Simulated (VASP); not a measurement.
# A VASP study of H3CF (r2SCAN): structure first, properties next, part 2 of 2

Aim: relax H3CF, then compute properties on the relaxed cell. The start is a cell from a database of measured crystal structures.

VASP 6.6.1; r2SCAN; plane waves and PAW (H, C, F).

So far, gap on the k-mesh (eV): step 2 (relaxing cell and atoms (r2SCAN)) 7.68; step 3 (second relaxation) 7.68; step 6 (total and projected DOS (r2SCAN)) 7.70.

## Step 7: Field gradients at the nuclei (r2SCAN)

Field gradients probe how far the charge around each nucleus departs from cubic symmetry; LASPH keeps the non-spherical terms inside the spheres.

Input file INCAR:

```
SYSTEM = H3CF
PREC = Accurate
ENCUT = 520
EDIFF = 1E-07
NELM = 100
ISMEAR = 0
SIGMA = 0.05
LREAL = .FALSE.
ALGO = Normal
METAGGA = R2SCAN
LASPH = .TRUE.
NBANDS = 48
LORBIT = 11
LWAVE = .FALSE.
LCHARG = .FALSE.
KPAR = 8
LEFG = .TRUE.
```

Input file POSCAR:

```
H3CF
1.0
    3.8931675203      0.0000000000      0.0017618709
    0.0000000000      7.3870601322      0.0000000000
   -2.5915520891      0.0000000000      6.1850651272
H C F
12 4 4
Direct
    0.1560159620      0.6734266924      0.3526594678
    0.8439840380      0.1734266924      0.1473405322
    0.8439840380      0.3265733076      0.6473405322
    0.1560159620      0.8265733076      0.8526594678
    0.8833037790      0.6010790024      0.0815406642
    0.1166962210      0.1010790024      0.4184593358
    0.1166962210      0.3989209976      0.9184593358
    0.8833037790      0.8989209976      0.5815406642
    0.7271121073      0.5534600383      0.2954204182
    0.2728878927      0.0534600383      0.2045795818
    0.2728878927      0.4465399617      0.7045795818
    0.7271121073      0.9465399617      0.7954204182
    0.8765492596      0.6482246014      0.2337639533
    0.1234507404      0.1482246014      0.2662360467
    0.1234507404      0.3517753986      0.7662360467
    0.8765492596      0.8517753986      0.7337639533
    0.6795929171      0.8151008828      0.1915790638
    0.3204070829      0.3151008828      0.3084209362
    0.3204070829      0.1848991172      0.8084209362
    0.6795929171      0.6848991172      0.6915790638
```

Input file KPOINTS:

```
Automatic mesh
0
Gamma
6 3 4
0 0 0
```

Potentials, in the order of the species: H, C and F (PBE family, release 64).

Started as:

```sh
$ mpirun -np 8 vasp_std
```

Elapsed: 2.7 min, on 8 MPI ranks of AMD EPYC 7R43, shared host; peak memory 3.2 GiB; 21 min of CPU time.

Numbers from this step:

```
SCF cycles                     : 17
bands                          : 48
irreducible k-points           : 28
free energy (TOTEN)            : -105.4937 eV
Fermi energy                   : -3.813 eV
pressure                       : -0.01329 GPa
conduction bottom at k         : 0.1667, 0, 0
least direct gap at k          : 0.1667, 0, 0
gap on the k-mesh              : 7.677 eV
least direct gap on the k-mesh : 7.763 eV
```

Electric field gradients, by row:

| atom | Vxx (V/Å²) | Vyy (V/Å²) | Vzz (V/Å²) | asymmetry |
| --- | --- | --- | --- | --- |
| H1 | -14.99 | -12.16 | 27.15 | 0.104 |
| H2 | -14.99 | -12.16 | 27.15 | 0.104 |
| H3 | -14.99 | -12.16 | 27.15 | 0.104 |
| H4 | -14.99 | -12.16 | 27.15 | 0.104 |
| H5 | -15.16 | -12.5 | 27.66 | 0.096 |
| H6 | -15.16 | -12.5 | 27.66 | 0.096 |
| H7 | -15.16 | -12.5 | 27.66 | 0.096 |
| H8 | -15.16 | -12.5 | 27.66 | 0.096 |
| H9 | -15.03 | -12.22 | 27.25 | 0.103 |
| H10 | -15.03 | -12.22 | 27.25 | 0.103 |
| H11 | -15.03 | -12.22 | 27.25 | 0.103 |
| H12 | -15.03 | -12.22 | 27.25 | 0.103 |
| C13 | -35.42 | -33.67 | 69.09 | 0.025 |
| C14 | -35.42 | -33.67 | 69.09 | 0.025 |
| C15 | -35.42 | -33.67 | 69.09 | 0.025 |
| C16 | -35.42 | -33.67 | 69.09 | 0.025 |
| F17 | -144.6 | -141.9 | 286.5 | 0.009 |
| F18 | -144.6 | -141.9 | 286.5 | 0.009 |
| F19 | -144.6 | -141.9 | 286.5 | 0.009 |
| F20 | -144.6 | -141.9 | 286.5 | 0.009 |

The largest gradient, 286.47 V/Å², sits on F17 and like sites; the stable nuclei of F have no quadrupole moment in their ground state, so NMR and NQR don't see it.

## Step 8: Volume scan with r2SCAN

An equation of state needs energies on both sides of the minimum, all on one mesh and cutoff.

Changes to INCAR since step 7:

```diff
@@ -3,3 +3,3 @@
 ENCUT = 520
-EDIFF = 1E-07
+EDIFF = 1E-06
 NELM = 100
@@ -16,2 +16,2 @@
 KPAR = 8
-LEFG = .TRUE.
+ISIF = 2
```

Changes to POSCAR since step 7:

```diff
@@ -2,5 +2,5 @@
 1.0
-    3.8931675203      0.0000000000      0.0017618709
-    0.0000000000      7.3870601322      0.0000000000
-   -2.5915520891      0.0000000000      6.1850651272
+    3.8136928218      0.0000000000      0.0017259043
+    0.0000000000      7.2362614897      0.0000000000
+   -2.5386484265      0.0000000000      6.0588038801
 H C F
```

KPOINTS is that of step 7.

Started as:

```sh
$ mpirun -np 8 vasp_std
```

Wall time 2.3 min (8 MPI ranks); peak memory 3 GiB.

The scan keeps the cell's shape and the fractional positions fixed.

A gap read on the k-mesh alone can miss the band edges.

This step gave:

```
SCF cycles                     : 15
free energy (TOTEN)            : -105.2895 eV
Fermi energy                   : -3.488 eV
pressure                       : 5.662 GPa
gap on the k-mesh              : 7.845 eV
least direct gap on the k-mesh : 7.940 eV
```

Force by atom:

| atom | x (eV/Å) | y (eV/Å) | z (eV/Å) | size |
| --- | --- | --- | --- | --- |
| H1 | 0.60 | 0.07 | 0.55 | 0.81 |
| H2 | -0.60 | 0.07 | -0.55 | 0.81 |
| H3 | -0.60 | -0.07 | -0.55 | 0.81 |
| H4 | 0.60 | -0.07 | 0.55 | 0.81 |
| H5 | 0.34 | -0.32 | -0.67 | 0.81 |
| H6 | -0.34 | -0.32 | 0.67 | 0.81 |
| H7 | -0.34 | 0.32 | 0.67 | 0.81 |
| H8 | 0.34 | 0.32 | -0.67 | 0.81 |
| H9 | -0.50 | -0.57 | 0.30 | 0.81 |
| H10 | 0.50 | -0.57 | -0.30 | 0.81 |
| H11 | 0.50 | 0.57 | -0.30 | 0.81 |
| H12 | -0.50 | 0.57 | 0.30 | 0.81 |
| C13 | 0.05 | -0.07 | 0.02 | 0.09 |
| C14 | -0.05 | -0.07 | -0.02 | 0.09 |
| C15 | -0.05 | 0.07 | -0.02 | 0.09 |
| C16 | 0.05 | 0.07 | 0.02 | 0.09 |
| F17 | -0.48 | 0.88 | -0.19 | 1.02 |
| F18 | 0.48 | 0.88 | 0.19 | 1.02 |
| F19 | 0.48 | -0.88 | 0.19 | 1.02 |
| F20 | -0.48 | -0.88 | -0.19 | 1.02 |

The pressure here is 5.66 GPa.

## Step 9: Volume scan with r2SCAN (run 2)

INCAR is that of step 8.

Changes to POSCAR since step 8:

```diff
@@ -2,5 +2,5 @@
 1.0
-    3.8136928218      0.0000000000      0.0017259043
-    0.0000000000      7.2362614897      0.0000000000
-   -2.5386484265      0.0000000000      6.0588038801
+    3.8405506984      0.0000000000      0.0017380589
+    0.0000000000      7.2872227567      0.0000000000
+   -2.5565268214      0.0000000000      6.1014729189
 H C F
```

KPOINTS is that of step 8.

Started as:

```sh
$ mpirun -np 8 vasp_std
```

Run time: 2.4 min. Hardware: 8 MPI ranks; peak memory 3.1 GiB; 19 min of CPU time.

Numbers from this step:

* free energy (TOTEN): -105.4002 eV
* Fermi energy: -3.650 eV
* pressure: 3.601 GPa
* gap on the k-mesh: 7.788 eV
* least direct gap on the k-mesh: 7.880 eV

Force by atom:

```
atom  x (eV/Å)  y (eV/Å)  z (eV/Å)   size
  H1     0.387     0.049     0.356  0.528
  H2    -0.387     0.049    -0.356  0.528
  H3    -0.387    -0.049    -0.356  0.528
  H4     0.387    -0.049     0.356  0.528
  H5     0.219    -0.205    -0.435  0.529
  H6    -0.219    -0.205     0.435  0.529
  H7    -0.219     0.205     0.435  0.529
  H8     0.219     0.205    -0.435  0.529
  H9    -0.321    -0.369     0.193  0.526
 H10     0.321    -0.369    -0.193  0.526
 H11     0.321     0.369    -0.193  0.526
 H12    -0.321     0.369     0.193  0.526
 C13     0.030    -0.044     0.007  0.054
 C14    -0.030    -0.044    -0.007  0.054
 C15    -0.030     0.044    -0.007  0.054
 C16     0.030     0.044     0.007  0.054
 F17    -0.309     0.565    -0.118  0.654
 F18     0.309     0.565     0.118  0.654
 F19     0.309    -0.565     0.118  0.654
 F20    -0.309    -0.565    -0.118  0.654
```

The pressure falls from 5.66 to 3.60 GPa.

The run ends at a pressure of 3.60 GPa, with forces up to 0.65 eV/Å.

## Step 10: Volume scan with r2SCAN (run 3)

INCAR is that of step 9.

Changes to POSCAR since step 9:

```diff
@@ -2,5 +2,5 @@
 1.0
-    3.8405506984      0.0000000000      0.0017380589
-    0.0000000000      7.2872227567      0.0000000000
-   -2.5565268214      0.0000000000      6.1014729189
+    3.8670380919      0.0000000000      0.0017500459
+    0.0000000000      7.3374810536      0.0000000000
+   -2.5741585980      0.0000000000      6.1435533722
 H C F
```

KPOINTS is that of step 9.

Started as:

```sh
$ mpirun -np 8 vasp_std
```

Run time: 2.4 min. Hardware: 8 MPI ranks; peak memory 3.2 GiB; 19 min of CPU time.

The pressure falls from 3.60 to 1.72 GPa.

The run ends at a pressure of 1.72 GPa, with forces up to 0.32 eV/Å.

## Step 11: Volume scan with r2SCAN (run 4)

INCAR is that of step 10.

Changes to POSCAR since step 10:

```diff
@@ -2,5 +2,5 @@
 1.0
-    3.8670380919      0.0000000000      0.0017500459
-    0.0000000000      7.3374810536      0.0000000000
-   -2.5741585980      0.0000000000      6.1435533722
+    3.8931675203      0.0000000000      0.0017618709
+    0.0000000000      7.3870601322      0.0000000000
+   -2.5915520891      0.0000000000      6.1850651272
 H C F
```

KPOINTS is that of step 10.

Started as:

```sh
$ mpirun -np 8 vasp_std
```

It took 2.4 min on 8 MPI ranks; peak memory 3.2 GiB; 19 min of CPU time.

The pressure falls from 1.72 to -0.01 GPa.

The run ends at a pressure of -0.01 GPa, with forces up to 0.0078 eV/Å.

## Step 12: Volume scan with r2SCAN (run 5)

INCAR is that of step 11.

Changes to POSCAR since step 11:

```diff
@@ -2,5 +2,5 @@
 1.0
-    3.8931675203      0.0000000000      0.0017618709
-    0.0000000000      7.3870601322      0.0000000000
-   -2.5915520891      0.0000000000      6.1850651272
+    3.9189508381      0.0000000000      0.0017735393
+    0.0000000000      7.4359824860      0.0000000000
+   -2.6087151859      0.0000000000      6.2260270171
 H C F
```

KPOINTS is that of step 11.

Started as:

```sh
$ mpirun -np 8 vasp_std
```

Elapsed: 2.4 min, on 8 MPI ranks; peak memory 3.2 GiB.

The pressure falls from -0.01 to -1.59 GPa.

The run ends at a pressure of -1.59 GPa, with forces up to 0.30 eV/Å.

## Step 13: Volume scan with r2SCAN (run 6)

INCAR is that of step 12.

Changes to POSCAR since step 12:

```diff
@@ -2,5 +2,5 @@
 1.0
-    3.9189508381      0.0000000000      0.0017735393
-    0.0000000000      7.4359824860      0.0000000000
-   -2.6087151859      0.0000000000      6.2260270171
+    3.9443992838      0.0000000000      0.0017850561
+    0.0000000000      7.4842694395      0.0000000000
+   -2.6256553696      0.0000000000      6.2664568969
 H C F
```

KPOINTS is that of step 12.

Started as:

```sh
$ mpirun -np 8 vasp_std
```

It took 2.5 min on 8 MPI ranks; peak memory 3.3 GiB; 20 min of CPU time.

The pressure falls from -1.59 to -3.03 GPa.

The run ends at a pressure of -3.03 GPa, with forces up to 0.57 eV/Å.

## Step 14: Volume scan with r2SCAN (run 7)

A prediction first. A parabola through the 6 pressures of evenly scaled cells so far, P = -0.01 -82.7 t +145 t² GPa with t = ln(V/V₁) and V₁ the volume at scale 1, gives -4.34 GPa at t = +0.0583.

INCAR is that of step 13.

Changes to POSCAR since step 13:

```diff
@@ -2,5 +2,5 @@
 1.0
-    3.9443992838      0.0000000000      0.0017850561
-    0.0000000000      7.4842694395      0.0000000000
-   -2.6256553696      0.0000000000      6.2664568969
+    3.9695235235      0.0000000000      0.0017964262
+    0.0000000000      7.5319412308      0.0000000000
+   -2.6423797400      0.0000000000      6.3063717112
 H C F
```

KPOINTS is that of step 13.

Started as:

```sh
$ mpirun -np 8 vasp_std
```

Wall time 2.5 min (8 MPI ranks); peak memory 3.4 GiB; 20 min of CPU time.

The pressure falls from -3.03 to -4.36 GPa. The parabola predicted -4.34 GPa, +0.02 GPa off.

## Step 15: Side by side

Times are for 8 MPI ranks of AMD EPYC 7R43, shared host. The series side by side:

| no. | volume scale | energy above the lowest point (meV/atom) | pressure (GPa) | gap on the k-mesh (eV) | time | memory (GiB) |
| --- | --- | --- | --- | --- | --- | --- |
| 1 | 0.94 | 10.21 | 5.662 | 7.845 | 2.3 min | 3.0 |
| 2 | 0.96 | 4.67 | 3.601 | 7.788 | 2.4 min | 3.1 |
| 3 | 0.98 | 1.32 | 1.715 | 7.732 | 2.4 min | 3.2 |
| 4 | 1 | 0 | -0.009620 | 7.677 | 2.4 min | 3.2 |
| 5 | 1.02 | 0.5 | -1.588 | 7.623 | 2.4 min | 3.2 |
| 6 | 1.04 | 2.69 | -3.035 | 7.570 | 2.5 min | 3.3 |
| 7 | 1.06 | 6.44 | -4.359 | 7.517 | 2.5 min | 3.4 |

## Step 16: Fit for r2SCAN

This step: Birch-Murnaghan fit, r2SCAN; plane waves and PAW (VASP 6.6.1).

This step runs nothing: it gathers the runs above.

Numbers from this step:

| Item | Value |
| --- | --- |
| pressure derivative of the bulk modulus | 3.381 |
| r.m.s. error of the fit | 3.20e-6 eV/atom |
| minimum inside the sampled range | yes |
| bulk modulus | 81.67 GPa |
| equilibrium volume of the fit | 8.933 Å³/atom |

Table of energy above the fitted minimum by volume:

```
volume (Å³/atom)  energy above the fitted minimum (eV/atom)
           8.362                                     0.0103
           8.540                                    0.00472
           8.718                                    0.00137
           8.896                                     4.6e-5
           9.073                                     5.5e-4
           9.251                                    0.00274
           9.429                                    0.00649
```

The fitted volume lies +0.42 % from the relaxed one. At a finite cutoff and mesh the minimum of the energy and the zero of the stress don't quite coincide, and the relaxation stops at a threshold. The atoms bear forces along the scan, since they were held; freeing them would lower the modulus.

## Step 17: Summary of results

* relaxed volume: 8.896 Å³/atom
* relaxed conventional cell a, b, c: 3.893, 7.387, 6.706 Å; angles 90.0, 112.7, 90.0°
* space group after relaxing, within 0.02 Å: P2_1/c (No. 14)
* band gap: 7.68 eV, indirect (least direct gap of that run 7.76 eV)
* gap among the points of the DOS mesh alone, an upper bound: 7.70 eV
* largest field gradient Vzz: 286.47 V/Å² on F17
* bulk modulus from the fit: 81.7 GPa
* volume from the fit: 8.93 Å³/atom

**Reading.** With r2SCAN, H3CF relaxes to 8.896 Å³/atom in space group P2_1/c (held by the symmetry of the run), has an indirect gap of 7.68 eV and has a bulk modulus of 81.7 GPa at fixed shape and positions, an upper bound. Against the listed cell the volume lies -4.9 % (a -1.7 %, b -1.5 %, c -1.8 %). Bands along the symmetry lines (r2SCAN): On this path the gap is indirect, 7.85 eV, with the valence top at Γ and the conduction bottom at Z. The least direct gap is 7.87 eV. Semilocal functionals usually underestimate gaps. The bonds form molecules, and without a dispersion term the spacing between them, and what depends on it, is unreliable. No search among competing phases was made, and a listed structure need not be the one stable at ambient conditions. All values are for a static lattice at zero temperature.

[Lines on the potential files, build, host, timing and source positions are cut from VASP's logs without a mark.]

[Logs are printed without paths, hosts, clocks, repeated set-up lines and the standing remarks that a program may print on its own settings, such as how far it seeks lower states.]

[Hosts, paths, dates, database ids (printed as entryN), source tags and the programs' standing remarks are cut or masked in the printed files.]

[A measured line is paired with the nearest computed mode of its activity, which favours agreement.]

[In band tables of VASP the shares of atoms and orbitals are scaled to a sum of 1 inside the atoms' spheres.]
